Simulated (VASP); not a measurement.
# AlN in VASP: a series of runs, part 2 of 3

VASP 6.6.1.

## Step 3: Single point, PBE

The input, INCAR:

```
PREC     = Accurate       # precision mode
ENCUT    = 600            # plane-wave cutoff, eV
EDIFF    = 1E-6           # SCF threshold, eV
ISMEAR   = -1             # smearing method
SIGMA    = 0.01           # smearing width, eV
LREAL    = Auto         
LASPH    = T              # aspherical terms in the spheres
NELM     = 120            # most SCF steps
ALGO     = Normal         # electronic algorithm
ISIF     = 2              # what is computed and relaxed
LWAVE    = F              # write WAVECAR
LCHARG   = F              # write CHGCAR
GGA      = PE             # functional
NBANDS   = 86             # bands
GGA_COMPAT= F
```

The input, KPOINTS:

```
Automatic mesh
0
Gamma
  1 1 1
  0.25 0.25 0.25
```

The input, POSCAR:

```
AlN
1.0
    6.2604124029      0.0000000578      0.0000000000
   -3.1302062515      5.4216761502      0.0000000000
    0.0000000000      0.0000000000     10.0361163407
Al N
16 16
Direct
    0.3335502421      0.1664677960      0.2500121987
    0.1664677960      0.3335502421      0.5000121987
    0.3335502421      0.1664677960      0.7500121987
    0.1664677960      0.3335502421      1.0000121987
    0.3335502421      0.6664677960      0.2500121987
    0.1664677960      0.8335502421      0.5000121987
    0.3335502421      0.6664677960      0.7500121987
    0.1664677960      0.8335502421      1.0000121987
    0.8335502421      0.1664677960      0.2500121987
    0.6664677960      0.3335502421      0.5000121987
    0.8335502421      0.1664677960      0.7500121987
    0.6664677960      0.3335502421      1.0000121987
    0.8335502421      0.6664677960      0.2500121987
    0.6664677960      0.8335502421      0.5000121987
    0.8335502421      0.6664677960      0.7500121987
    0.6664677960      0.8335502421      1.0000121987
    0.3319630903      0.1680188715      0.4399878013
    0.1680188715      0.3319630903      0.1899878013
    0.3319630903      0.1680188715      0.9399878013
    0.1680188715      0.3319630903      0.6899878013
    0.3319630903      0.6680188715      0.4399878013
    0.1680188715      0.8319630903      0.1899878013
    0.3319630903      0.6680188715      0.9399878013
    0.1680188715      0.8319630903      0.6899878013
    0.8319630903      0.1680188715      0.4399878013
    0.6680188715      0.3319630903      0.1899878013
    0.8319630903      0.1680188715      0.9399878013
    0.6680188715      0.3319630903      0.6899878013
    0.8319630903      0.6680188715      0.4399878013
    0.6680188715      0.8319630903      0.1899878013
    0.8319630903      0.6680188715      0.9399878013
    0.6680188715      0.8319630903      0.6899878013
```

Potentials or basis: VASP PAW PBE potentials, release 64 (Al, N).

On the command line:

```sh
$ cat potpaw_PBE.64/Al/POTCAR potpaw_PBE.64/N/POTCAR > POTCAR
$ mpirun -np 1 vasp_std > vasp.out
```

OUTCAR:

```text
PREC = Accurate
   ENCUT = 600
   EDIFF = 1E-6
   ISMEAR = -1
   LREAL = Auto
   LASPH = T
   NELM = 120
   ISIF = 2
   GGA = PE

 ion  position               nearest neighbor table
   1  0.334  0.166  0.250-  18 1.89  17 1.91  26 1.91  22 1.91  10 3.09  12 3.09   6 3.09   8 3.09
                             2 3.09   4 3.09   9 3.13   9 3.13   5 3.13   5 3.13  13 3.13  13 3.13
   2  0.166  0.334  0.500-  17 1.89  20 1.91  21 1.91  25 1.91   9 3.09  11 3.09   5 3.09   7 3.09
                             1 3.09   3 3.09  10 3.13  10 3.13   6 3.13   6 3.13  14 3.13  14 3.13
   3  0.334  0.166  0.750-  20 1.89  19 1.91  28 1.91  24 1.91  10 3.09  12 3.09   6 3.09   8 3.09
                             2 3.09   4 3.09  11 3.13  11 3.13   7 3.13   7 3.13  15 3.13  15 3.13
   4  0.166  0.334  0.000-  19 1.89  18 1.91  23 1.91  27 1.91   9 3.09  11 3.09   5 3.09   7 3.09
                             1 3.09   3 3.09  12 3.13  12 3.13   8 3.13   8 3.13  16 3.13  16 3.13
   5  0.334  0.666  0.250-  22 1.89  21 1.91  30 1.91  18 1.91  14 3.09  16 3.09   2 3.09   4 3.09
                             6 3.09   8 3.09  13 3.13  13 3.13   1 3.13   1 3.13   9 3.13   9 3.13
   6  0.166  0.834  0.500-  21 1.89  24 1.91  17 1.91  29 1.91  13 3.09  15 3.09   1 3.09   3 3.09
                             5 3.09   7 3.09  14 3.13  14 3.13   2 3.13   2 3.13  10 3.13  10 3.13
   7  0.334  0.666  0.750-  24 1.89  23 1.91  32 1.91  20 1.91  14 3.09  16 3.09   2 3.09   4 3.09
                             6 3.09   8 3.09  15 3.13  15 3.13   3 3.13   3 3.13  11 3.13  11 3.13
   8  0.166  0.834  0.000-  23 1.89  22 1.91  19 1.91  31 1.91  13 3.09  15 3.09   1 3.09   3 3.09
                             5 3.09   7 3.09  16 3.13  16 3.13   4 3.13   4 3.13  12 3.13  12 3.13
   9  0.834  0.166  0.250-  26 1.89  25 1.91  18 1.91  30 1.91   2 3.09   4 3.09  14 3.09  16 3.09
[... 38 lines left out ...]
 A1 = (   6.2604124029,   0.0000000578,   0.0000000000)
 A2 = (  -3.1302062515,   5.4216761502,   0.0000000000)
 A3 = (   0.0000000000,   0.0000000000,  10.0361163407)

Analysis of symmetry for initial positions (statically):
=====================================================================
 Subroutine PRICEL returns following result:

  LATTYP: Found a hexagonal cell.
 ALAT       =     3.1302062015
 C/A-ratio  =     1.6031078617

  Lattice vectors:

 A1 = (   3.1302062015,   0.0000000289,   0.0000000000)
 A2 = (  -1.5651031258,   2.7108380751,   0.0000000000)
 A3 = (   0.0000000000,   0.0000000000,   5.0180581703)

   8 primitive cells build up your supercell.

 Routine SETGRP: Setting up the symmetry group for a
 hexagonal supercell.

 Subroutine GETGRP returns: Found  2 space group operations
 (whereof  1 operations were pure point group operations)
 out of a pool of 24 trial point group operations.

The static configuration has the point symmetry C_1 .
 The point group associated with its full space group is C_1h.

Analysis of symmetry for dynamics (positions and initial velocities):
=====================================================================
 Subroutine PRICEL returns following result:

  LATTYP: Found a hexagonal cell.
 ALAT       =     3.1302062015
 C/A-ratio  =     1.6031078617

  Lattice vectors:

 A1 = (   3.1302062015,   0.0000000289,   0.0000000000)
 A2 = (  -1.5651031258,   2.7108380751,   0.0000000000)
 A3 = (   0.0000000000,   0.0000000000,   5.0180581703)

   8 primitive cells build up your supercell.

 Routine SETGRP: Setting up the symmetry group for a
 hexagonal supercell.

[... 69 lines left out ...]
 -0.250000 -0.250000  0.250000      2.000000
   k-points           NKPTS =      4   k-points in BZ     NKDIM =      4   number of bands    NBANDS=     86
   number of dos      NEDOS =    301   number of ions     NIONS =     32
   total plane-waves  NPLWV = 200000
   dimension x,y,z NGX =    50 NGY =   50 NGZ =   80
   dimension x,y,z NGXF=   100 NGYF=  100 NGZF=  160
   ions per type =              16  16
   NGX,Y,Z   is equivalent  to a cutoff of  13.28, 13.28, 13.25 a.u.
   NGXF,Y,Z  is equivalent  to a cutoff of  26.56, 26.56, 26.50 a.u.
 SYSTEM =  unknown system
   PREC   = accura    normal or accurate (medium, high low for compatibility)
   ISTART =      0    job   : 0-new  1-cont  2-samecut
   ICHARG =      2    charge: 1-file 2-atom 10-const
   ISPIN  =      1    spin polarized calculation?
   LNONCOLLINEAR =      F non collinear calculations
   LSORBIT =      F    spin-orbit coupling
   LASPH  =      T    aspherical Exc in radial PAW
   ENCUT  =  600.0 eV  44.10 Ry    6.64 a.u.  12.50 12.50 20.04*2*pi/ulx,y,z
   NELM   =    120;   NELMIN=  2; NELMDL= -5     # of ELM steps
   EDIFF  = 0.1E-05   stopping-criterion for ELM
   LREAL  =      T    real-space projection
   EDIFFG = 0.1E-04   stopping-criterion for IOM
   NSW    =      0    number of steps for IOM
   IBRION =     -1    ionic relax: 0-MD 1-quasi-New 2-CG
   NFREE  =      0    steps in history (QN), initial steepest desc. (CG)
   ISIF   =      2    stress and relaxation
   ISYM   =      2    0-nonsym 1-usesym 2-fastsym
   POTIM  = 0.5000    time-step for ionic-motion
   TEBEG  =    0.0;   TEEND  =   0.0 temperature during run
   PSTRESS=    0.0 pullay stress
   NELECT =     128.0000    total number of electrons
   NUPDOWN=      -1.0000    fix difference up-down
   EMIN   =  10.00;   EMAX   =-10.00  energy-range for DOS
   EFERMI =   0.00;   METHOD = LEGACY
   ISMEAR =    -1;   SIGMA  =   0.01  broadening in eV -4-tet -1-fermi 0-gaus
   EFERMI_NEDOS =   21; number of points for ismear=-14 and -15
   IALGO  =     38    algorithm
   IMIX   =      4    mixing-type and parameters
     AMIX     =   0.40;   BMIX     =  1.00
     AMIX_MAG =   1.60;   BMIX_MAG =  1.00
  volume/ion in A,a.u.               =      10.65        71.84
  Fermi-wavevector in a.u.,A,eV,Ry     =   1.181347  2.232422 18.988023  1.395580
  Thomas-Fermi vector in A             =   2.317622
   LORBIT       =      0    0 simple, 1 ext, 2 COOP (PROOUT), +10 PAW based schemes
   GGA     = PE    functional components
   LHFCALC =     F    Hartree Fock is set to
   AEXX    =    0.0000 exact exchange contribution
   IVDW    =     0    specifies the selected vdW correction
   LEPSILON=     F    determine dielectric tensor
   LRPA    =     F    only Hartree local field effects (RPA)
 non-spin polarized calculation
  energy-cutoff  :      600.00
  volume of cell :      340.65
 maximum number of plane-waves:     11356
   NGX = 25   NGY = 25   NGZ = 41

 number of electron     127.9999988 magnetization

 Free energy of the ion-electron system (eV)
  ---------------------------------------------------
  ext. energy  EPLUGINS =         0.00000000
  ---------------------------------------------------
  free energy    TOTEN  =      -241.33901279 eV

  energy without entropy =     -241.33901279  energy(sigma->0) =     -241.33901279

 E-fermi :   5.8278     XC(G=0): -10.8419

 val. band max:        5.5569664544   @ k =  -0.2500  -0.2500   0.2500
 cond. band min:      11.2923862430   @ k =  -0.2500   0.5000   0.2500
 fundamental gap:      5.7354197886
 Fermi energy:         5.8278494622

 k-point     1 :       0.2500    0.2500    0.2500
  band No.  band energies     occupation
      1      -8.5459      2.00000
      2      -8.1409      2.00000
      3      -7.9145      2.00000
      4      -7.9145      2.00000
      5      -7.5792      2.00000
      6      -7.5792      2.00000
[... 305 lines left out ...]
     75      12.9877      0.00000
     76      12.9877      0.00000
 [bands above 76 left out]

------------------------ aborting loop because EDIFF is reached ----------------------------------------

  FORCE on cell =-STRESS in cart. coord.  units (eV):
  Direction    XX          YY          ZZ          XY          YZ          ZX
  --------------------------------------------------------------------------------------
  -------------------------------------------------------------------------------------
  Total       -4.0256881     -6.1146703      4.8298016     -1.8091116     -0.0074039     -0.0042746
  in kB      -18.9342670    -28.7595060     22.7163039     -8.5089062     -0.0348231     -0.0201051
  external PRESSURE =      -8.3258230 kB  Pullay stress =       0.0000000 kB

 VOLUME and BASIS-vectors are now :
 -----------------------------------------------------------------------------
  energy-cutoff  :      600.00
  volume of cell :      340.65
      direct lattice vectors                 reciprocal lattice vectors
     6.260412403  0.000000058  0.000000000     0.159733885  0.092222403  0.000000000
    -3.130206252  5.421676150  0.000000000    -0.000000002  0.184444804  0.000000000
     0.000000000  0.000000000 10.036116341     0.000000000  0.000000000  0.099640136

 POSITION                                       TOTAL-FORCE (eV/Angst)
 -----------------------------------------------------------------------------------
      1.56708      0.90253      2.50915         0.115220     -0.068311      0.010325
     -0.00192      1.80840      5.01818        -0.116769      0.065628      0.010325
      1.56708      0.90253      7.52721         0.115220     -0.068311      0.010325
     -0.00192      1.80840      0.00012        -0.116769      0.065628      0.010325
      0.00198      3.61337      2.50915         0.115220     -0.068311      0.010325
     -1.56703      4.51924      5.01818        -0.116769      0.065628      0.010325
[... 24 lines left out ...]
      3.11740      3.62178      9.43383         0.178892     -0.101494     -0.010325
      1.57786      4.51063      6.92480        -0.177343      0.104178     -0.010325
 -----------------------------------------------------------------------------------
    total drift:                               -0.000420     -0.000728     -0.002016

  FREE ENERGIE OF THE ION-ELECTRON SYSTEM (eV)
  ---------------------------------------------------
  free  energy   TOTEN  =      -241.3390127928 eV

  energy  without entropy=     -241.3390127928  energy(sigma->0) =     -241.33901279
```

Wall time 5.7 min (1 thread of Intel Xeon Platinum 8175M at 2.50GHz (Skylake/Cascade Lake), shared host); peak memory 0.48 GiB.

Results:

```
Free energy            : -241.3390 eV
Pressure               : -0.8 GPa
Largest force          : 0.206 eV/Å
Band gap on the k mesh : 5.74 eV
```

Forces on the atoms (eV/Å):
```
Al   0.115 -0.068  0.010
Al  -0.117  0.066  0.010
Al   0.115 -0.068  0.010
Al  -0.117  0.066  0.010
Al   0.115 -0.068  0.010
Al  -0.117  0.066  0.010
Al   0.115 -0.068  0.010
Al  -0.117  0.066  0.010
Al   0.115 -0.068  0.010
Al  -0.117  0.066  0.010
Al   0.115 -0.068  0.010
Al  -0.117  0.066  0.010
Al   0.115 -0.068  0.010
Al  -0.117  0.066  0.010
Al   0.115 -0.068  0.010
Al  -0.117  0.066  0.010
N    0.179 -0.101 -0.010
N   -0.177  0.104 -0.010
N    0.179 -0.101 -0.010
N   -0.177  0.104 -0.010
N    0.179 -0.101 -0.010
N   -0.177  0.104 -0.010
N    0.179 -0.101 -0.010
N   -0.177  0.104 -0.010
N    0.179 -0.101 -0.010
N   -0.177  0.104 -0.010
N    0.179 -0.101 -0.010
N   -0.177  0.104 -0.010
N    0.179 -0.101 -0.010
N   -0.177  0.104 -0.010
N    0.179 -0.101 -0.010
N   -0.177  0.104 -0.010
```

Stress tensor (GPa, compression positive):
```
-1.89 -0.85  0.00
-0.85 -2.88  0.00
 0.00  0.00  2.27
```

Levels at points of the mesh, in eV from the valence-band top:
| k point | band 60 | band 61 | band 62 | band 63 | band 64 | band 65 | band 66 | band 67 | band 68 | band 69 |
| --- | --- | --- | --- | --- | --- | --- | --- | --- | --- | --- |
| (0.25, 0.25, 0.25) | -0.45 | -0.37 | -0.37 | -0.26 | 0.00 | 5.79 | 6.35 | 6.49 | 6.49 | 6.72 |

Caveat: the k points lie up to 1.16 Å⁻¹ apart; a shifted mesh leaves out Γ, where band edges can lie.

[end of part 2 of 3]
